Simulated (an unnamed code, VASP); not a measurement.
# Cross-check of TaC between VASP and the unnamed code

Aim: how closely do two programs agree when they are given the same cell, functional and k mesh? The cell is taken from a series of runs on this material, whose earlier steps may have relaxed, scaled, displaced or heated it; both programs get it as it stands.

Program: the unnamed code. Level of theory: plane waves, with VASP 6.6.1 beside it; LDA. Results are calculated unless marked as measured.

### Step 1. Starting point

Symmetry: Fm-3m, No. 225, cubic system. Conventional cell: a = 4.420 Å, b = 4.420 Å, c = 4.420 Å, α = 90.00°, β = 90.00°, γ = 90.00°. Nearest to Ta lie 6 C at 2.21 Å. C has 6 Ta at 2.21 Å nearest. Farther neighbours are not listed.

### Step 2. The unnamed code: elastic constants, LDA

The unnamed code runs on its default PAW (the set named soft_2) files.

Elastic constants are differences of stresses under small strains, so they test the stress and the mesh.

Contents of input.yaml:

```yaml
crystal:
  lattice:
    - [0.0, 2.2098313668, 2.2098313668]
    - [2.2098313668, 0.0, 2.2098313668]
    - [2.2098313668, 2.2098313668, 0.0]
  atoms:
    - { symbol: Ta, position: [0.0, 0.0, 0.0] }
    - { symbol: C, position: [0.5, 0.5, 0.5] }
kpoints:
  mp_grid: { grid: [4, 4, 4] }
hamiltonian:
  xc: lda
scf:
  occupations: { method: methfessel_paxton, width: 0.25 }
output:
  forces: true
  stress: true
  eigenvalues: true
elastic:
  mode: relaxed_ion
  stencil: two_point
  amplitude: 0.01
```

The run is started by

```
$ dft run input.yaml --threads 4 --pin off --max-ram 16384MiB --backend cpu --events-out ev --progress --plain --runs-dir out
```

Numbers of over 12 decimals in the logs are rounded to 6 here.

What it wrote:

```text
Engine: dft, x86_64-unknown-linux-gnu
Pseudopotentials: kind: paw
Pseudopotential: Ta, paw, valence charge 13, recommended cutoff 420 eV (normal), Ta.paw
Pseudopotential: C, paw, valence charge 4, recommended cutoff 420 eV (normal), C.paw
Functional definition: SPW92
  exchange = slater_x
  correlation = pw_c
Crystal: 2 atoms, lattice volume = 21.583 Å³
Basis set: ecut = 420 eV, 411 PW (Γ)
Bands: 13, of which v1, the nominal top of the filled ones, is band 9 counted from 1 (8 counted from 0)
Symmetry: 48 space group operations
Space group: Fm-3m (ITA 225), of the structure as read, at distance tolerance 2.8e-5 Å
k-points: 8 of 64
Non-local potential: Ta, projectors of the file, l = 0: 3, l = 1: 2, l = 2: 2, l = 3: 1
Non-local potential: C, projectors of the file, l = 0: 2, l = 1: 2, l = 2: 1
PAW form: soft (Blöchl's): semilocal exchange-correlation on the pseudo side does not see the compensation charge
PAW frozen core: Ta, regenerated for the run's functional, and the local potential with it (the file was generated under x = pbe(κ = 0.804, μ = 0.219515), c = pbe(β = 0.066725))
PAW frozen core: C, regenerated for the run's functional, and the local potential with it (the file was generated under x = pbe(κ = 0.804, μ = 0.219515), c = pbe(β = 0.066725))
PAW one-centre angular grid: Ta, 590 points (default); XC on 64 Gauss nodes
PAW one-centre angular grid: C, 110 points (default); XC on 64 Gauss nodes
Initial density: superposition of atomic densities (neutral atoms: chi_scale 0, normalization atom), corrected by the library's trained network
Initial wavefunctions: pseudopotential atomic-orbital guess
Functional: x = slater, c = lda
SCF iter   1: F=—  HF=-9926.841839 eV  |F-HF|=—  |Δ(HF+E_count)|=         —  Δρ=4.54e-3  dr2=1.18e-3  ethr=1.77e-3  ⟨swp⟩=5.2  Hψ=526  notcnv=0
preconditioner: auto → none  [insulator: Δε(μ)=0.764 eV  Ē_g=10.382 eV  σ=0.250 eV  W_gap=0.68  n_scr=8 (ndim 8)  ℏωp=24.0 eV  f_vac=0.000  D(μ)=1.92/eV (n_scr^D=14)  ε∞_Penn≈6.3]
SCF iter   2: F=—  HF=-9926.841791 eV  |F-HF|=—  |Δ(HF+E_count)|=   4.79e-5  S|Δr|=    0.00e0  Δρ=2.24e-3  dr2=3.02e-4  ethr=6.93e-6  ⟨swp⟩=1.9  Hψ=200  notcnv=0
SCF iter   3: F=—  HF=-9926.841784 eV  |F-HF|=—  |Δ(HF+E_count)|=   6.47e-6  S|Δr|=    0.00e0  Δρ=1.58e-4  dr2=2.30e-6  ethr=1.78e-6  ⟨swp⟩=1.0  Hψ=101  notcnv=0
SCF iter   4: F=—  HF=-9926.841789 eV  |F-HF|=—  |Δ(HF+E_count)|=   5.08e-6  S|Δr|=    0.00e0  Δρ=4.00e-5  dr2=2.60e-7  ethr=1.35e-8  ⟨swp⟩=2.1  Hψ=169  notcnv=0
SCF iter   5: F=—  HF=-9926.841784 eV  |F-HF|=—  |Δ(HF+E_count)|=   5.36e-6  S|Δr|=    0.00e0  Δρ=3.55e-6  dr2=1.32e-9  ethr=1.53e-9  ⟨swp⟩=2.1  Hψ=130  notcnv=0
SCF iter   6: F=—  HF=-9926.841784 eV  |F-HF|=—  |Δ(HF+E_count)|=  3.51e-10  S|Δr|=    0.00e0  Δρ=7.43e-7  dr2=4.51e-11  ethr=7.76e-12  ⟨swp⟩=2.0  Hψ=168  notcnv=0
SCF iter   7: F=—  HF=-9926.841784 eV  |F-HF|=—  |Δ(HF+E_count)|=  3.64e-12  S|Δr|=    0.00e0  Δρ=2.35e-7  dr2=9.83e-12  ethr=2.65e-13 (applied; sched 1.00e-12)  ⟨swp⟩=2.4  Hψ=132  notcnv=0
SCF iter   8: F=—  HF=-9926.841784 eV  |F-HF|=—  |Δ(HF+E_count)|=  3.64e-12  S|Δr|=    0.00e0  Δρ=6.56e-8  dr2=7.47e-13  ethr=5.78e-14 (applied; sched 1.00e-12)  ⟨swp⟩=1.5  Hψ=110  notcnv=0  defer=1
SCF iter   9: F=-9926.841784 eV  HF=-9926.841784 eV  |F-HF|=7.28e-12  |Δ(HF+E_count)|=  7.28e-12  S|Δr|=    0.00e0  Δρ=1.13e-8  dr2=2.54e-14  ethr=1.00e-12  ⟨swp⟩=5.1  Hψ=352  notcnv=0
SCF 1 converged in 9 iterations: F = -9926.841784 eV  dr2 = 2.54e-14
  greatest PAW one-centre occupation: 1.000 electrons in one spin orbital (limit 2), on the Ta atom at site 0 (counted from 0), in its partial waves of l = 0
Crystal: 2 atoms, lattice volume = 21.367 Å³
Symmetry: 16 space group operations
k-points: 13 of 64
Initial density: handed on by an earlier stage of this run
Initial wavefunctions: those handed on with the density
iter 1 solved again at ethr=1.22e-5 eV; its pass at ethr=3.10e-3 eV (dr2=2.08e-3 eV) is discarded
[...]
preconditioner: auto → none  [insulator: Δε(μ)=0.774 eV  Ē_g=10.485 eV  σ=0.250 eV  W_gap=0.68  n_scr=8 (ndim 8)  ℏωp=24.1 eV  f_vac=0.000  D(μ)=1.91/eV (n_scr^D=14)  ε∞_Penn≈6.3]
[...]
SCF 2 converged in 8 iterations: F = -9926.836382 eV  dr2 = 3.34e-15
Crystal: 2 atoms, lattice volume = 21.799 Å³
[...]
preconditioner: auto → none  [insulator: Δε(μ)=0.737 eV  Ē_g=10.291 eV  σ=0.250 eV  W_gap=0.64  n_scr=8 (ndim 8)  ℏωp=23.9 eV  f_vac=0.000  D(μ)=1.88/eV (n_scr^D=14)  ε∞_Penn≈6.4]
[...]
SCF 3 converged in 6 iterations: F = -9926.836949 eV  dr2 = 2.80e-14
Crystal: 2 atoms, lattice volume = 21.582 Å³
Symmetry: 8 space group operations
k-points: 18 of 64
[...]
preconditioner: auto → none  [insulator: Δε(μ)=0.668 eV  Ē_g=10.384 eV  σ=0.250 eV  W_gap=0.56  n_scr=8 (ndim 8)  ℏωp=24.0 eV  f_vac=0.000  D(μ)=1.86/eV (n_scr^D=14)  ε∞_Penn≈6.3]
[...]
SCF iter   5: F=—  HF=-9926.841199 eV  |F-HF|=—  |Δ(HF+E_count)|=  1.64e-11  S|Δr|=    0.00e0  Δρ=9.06e-7  dr2=4.77e-11  ethr=1.21e-11  ⟨swp⟩=2.1  Hψ=353  notcnv=0  defer=1
SCF iter   6: F=—  HF=-9926.841199 eV  |F-HF|=—  |Δ(HF+E_count)|=    0.00e0  S|Δr|=    0.00e0  Δρ=1.28e-7  dr2=2.02e-12  ethr=2.81e-13 (applied; sched 1.00e-12)  ⟨swp⟩=2.0  Hψ=312  notcnv=0  defer=2
SCF iter   7: F=-9926.841199 eV  HF=-9926.841199 eV  |F-HF|=9.09e-12  |Δ(HF+E_count)|=  7.28e-12  S|Δr|=    0.00e0  Δρ=1.31e-8  dr2=2.36e-14  ethr=1.00e-12  ⟨swp⟩=4.8  Hψ=777  notcnv=0
SCF 4 converged in 7 iterations: F = -9926.841199 eV  dr2 = 2.36e-14
iter 1 solved again at ethr=3.81e-8 eV; its pass at ethr=3.10e-3 eV (dr2=6.48e-6 eV) is discarded
SCF iter   1: F=—  HF=-9926.841202 eV  |F-HF|=—  |Δ(HF+E_count)|=         —  Δρ=2.47e-4  dr2=6.54e-6  ethr=3.81e-8  ⟨swp⟩=1.8  Hψ=1325  notcnv=0  defer=1
preconditioner: auto → none  [insulator: Δε(μ)=0.673 eV  Ē_g=10.384 eV  σ=0.250 eV  W_gap=0.57  n_scr=8 (ndim 8)  ℏωp=24.0 eV  f_vac=0.000  D(μ)=1.86/eV (n_scr^D=14)  ε∞_Penn≈6.3]
SCF iter   2: F=—  HF=-9926.841200 eV  |F-HF|=—  |Δ(HF+E_count)|=   1.31e-6  S|Δr|=    0.00e0  Δρ=9.57e-5  dr2=5.17e-7  ethr=3.81e-8  ⟨swp⟩=1.8  Hψ=285  notcnv=0  defer=1
SCF iter   3: F=—  HF=-9926.841199 eV  |F-HF|=—  |Δ(HF+E_count)|=   1.31e-6  S|Δr|=    0.00e0  Δρ=2.10e-5  dr2=7.92e-9  ethr=3.04e-9  ⟨swp⟩=2.3  Hψ=362  notcnv=0  defer=1
SCF iter   4: F=—  HF=-9926.841199 eV  |F-HF|=—  |Δ(HF+E_count)|=   2.75e-8  S|Δr|=    0.00e0  Δρ=8.61e-7  dr2=3.42e-11  ethr=4.66e-11  ⟨swp⟩=1.1  Hψ=236  notcnv=0  defer=1
SCF iter   5: F=—  HF=-9926.841199 eV  |F-HF|=—  |Δ(HF+E_count)|=  2.36e-11  S|Δr|=    0.00e0  Δρ=2.16e-7  dr2=1.21e-12  ethr=2.01e-13 (applied; sched 1.00e-12)  ⟨swp⟩=2.1  Hψ=386  notcnv=0  defer=3
SCF iter   6: F=-9926.841199 eV  HF=-9926.841199 eV  |F-HF|=5.46e-12  |Δ(HF+E_count)|=  5.46e-12  S|Δr|=    0.00e0  Δρ=3.87e-8  dr2=3.66e-14  ethr=1.00e-12  ⟨swp⟩=4.3  Hψ=714  notcnv=0
SCF 5 converged in 6 iterations: F = -9926.841199 eV  dr2 = 3.66e-14
SCF converged after 9 iterations
Stability not checked: this state was not tested for a lower state beside it, because cold or Methfessel-Paxton smearing, or corrected tetrahedra, fill the levels in a way that the test cannot read (fill_not_monotonic; see scf.lower_state_search)
Free energy (F): -9926.841784 eV
Harris-Foulkes:  -9926.841784 eV  (|F-HF|=7.28e-12)
Internal energy: -9926.829009 eV  (E = F + TS)
E sigma→0 (E₀):  -9926.838590 eV
Entropy (-TS):   -0.012775 eV (-6.387 meV/atom)
Fermi energy:    19.844687 eV
--- Per-component energies (eV) ---
  E_band       = -61.161113
  E_kinetic    = 459.040443
  E_local      = -544.516913  (includes V_loc(G=0)·N_el)
  E_nonlocal   = 48.055145
  E_hartree    = 184.268930
  E_xc         = -266.780127
  E_vxc        = -266.259064  (∫ρ·V_xc dr)
  E_paw        = -8240.841492  (= ΣΔE_a)
  E_vpaw       = -126.018799  (= ΣTr[D̂ρ^β])
  E_aug_tail   = 0.000218  (compensation charges beyond the density's cutoff)
  E_ewald      = -1566.376948
  E_core_change = 0.321735  (= ΣΔE_core)
  E_smearing   = -0.012775  (= −TS)
  E_closure    = 0.000000  (closes the sum)
  Σ components = -9926.841784   (vs F -9926.841784, Δ=0.00e0)
--- Forces (eV/Å), atoms counted from 1 ---
  atom   1  Ta    -0.00000000     0.00000000    -0.00000000
  atom   2  C      0.00000000    -0.00000000    -0.00000000
  max |Σ_I F_I| component: 9.53e-30 eV/Å
--- Stress (GPa, compression-positive) ---
       -0.021140       0.000000      -0.000000
       -0.000000      -0.021140       0.000000
        0.000000      -0.000000      -0.021140
  P = ⅓ Tr σ = -0.0211 GPa (-0.211 kbar)
--- Band table (eV; the first three rows and the last of 8) ---
  k-point 0: bands = [... 5 lower, 18.7388, 18.7388, 18.7388, 19.7888, 19.7888, 19.7888, 20.8028, 20.8028]
  k-point 1: bands = [... 5 lower, 14.9403, 16.0180, 16.0180, 20.5554, 20.5554, 21.2609, 26.1058, 26.1058]
  k-point 2: bands = [... 5 lower, 11.3331, 14.5993, 14.5993, 22.9084, 22.9084, 23.9530, 25.7277, 30.3960]
  k-point 7: bands = [... 5 lower, 14.8394, 15.1843, 15.1843, 21.8327, 21.8327, 24.3382, 25.2785, 26.8492]
--- Elastic constants: 2 strain directions × 2 members + reference (group order 48) ---
  dense FFT box of the reference and of every strained cell: 24×24×24
  strains applied: 11, 23; error gains: componentwise 1.00 (the most a stress slope's error grows in a printed constant), spectral 1.73 (1 for all six strains in a standard setting)
  C = ∂σ_k/∂η_j (tension-positive GPa; Voigt order 11 22 33 23 13 12):
       765.374    154.771    154.771     -0.000      0.000      0.000
       154.771    765.374    154.771      0.000      0.000      0.000
       154.771    154.771    765.374      0.000     -0.000      0.000
         0.000     -0.000     -0.000    109.705     -0.000     -0.000
         0.000     -0.000     -0.000      0.000    109.705      0.000
        -0.000      0.000      0.000      0.000     -0.000    109.705
  reference stress σ⁰ (GPa):      0.021      0.021      0.021      0.000     -0.000     -0.000
  C* (energy form; C + prestress term) asymmetry max|C*_kj − C*_jk| = 2.842e-14 GPa — a small one proves nothing (zero by symmetry where the batch's group is 432, −43m or m−3m); a large one is finite-difference/SCF noise where every solve meets its electron count
  moduli (Voigt/Reuss/Hill, GPa): K = 358.31/358.31/358.31   G = 187.94/147.51/167.73   E = 435.26   ν = 0.298
  mechanically stable: yes (min eigenvalue of sym C = 109.71 GPa)
  strain η (Voigt 11):  stress-route row diagonal C_11 = 765.37 GPa, energy-path curvature d²(F+E_count+ΔE)/dδ²/Ω₀ = 763.06 GPa
         δ    σ_11 (GPa)             F (eV)   n_scf  n_hpsi   n_pw
    -1.000e-2      -8.0188       -9926.8363817       8    3016    436   relax 0 steps, max|allowed force component| 3.55e-30 eV/Å
     1.000e-2       7.2887       -9926.8369485       6    2563    444   relax 0 steps, max|allowed force component| 9.86e-30 eV/Å
  strain η (Voigt 23):  stress-route row diagonal C_44 = 109.71 GPa, energy-path curvature d²(F+E_count+ΔE)/dδ²/Ω₀ = 107.21 GPa
         δ    σ_23 (GPa)             F (eV)   n_scf  n_hpsi   n_pw
    -1.000e-2      -1.0970       -9926.8411992       7    3865    444   relax 0 steps, max|allowed force component| 4.73e-30 eV/Å
     1.000e-2       1.0971       -9926.8411992       6    3530    444   relax 0 steps, max|allowed force component| 1.26e-29 eV/Å
```

The job ended after 0.91 s (4 threads of Intel Xeon Platinum 8488C (Sapphire Rapids), shared host; peak memory 0.33 GiB).

[end of part 1 of 2]

[Lines on the potential files, build, host, timing and source positions are cut from VASP's logs without a mark.]

[Logs are printed without paths, hosts, clocks, repeated set-up lines and the standing remarks that a program may print on its own settings, such as how far it seeks lower states.]

[Hosts, paths, dates, database ids (printed as entryN), source tags and the programs' standing remarks are cut or masked in the printed files.]

[VASP runs that did not converge can be left out without a line of their own.]
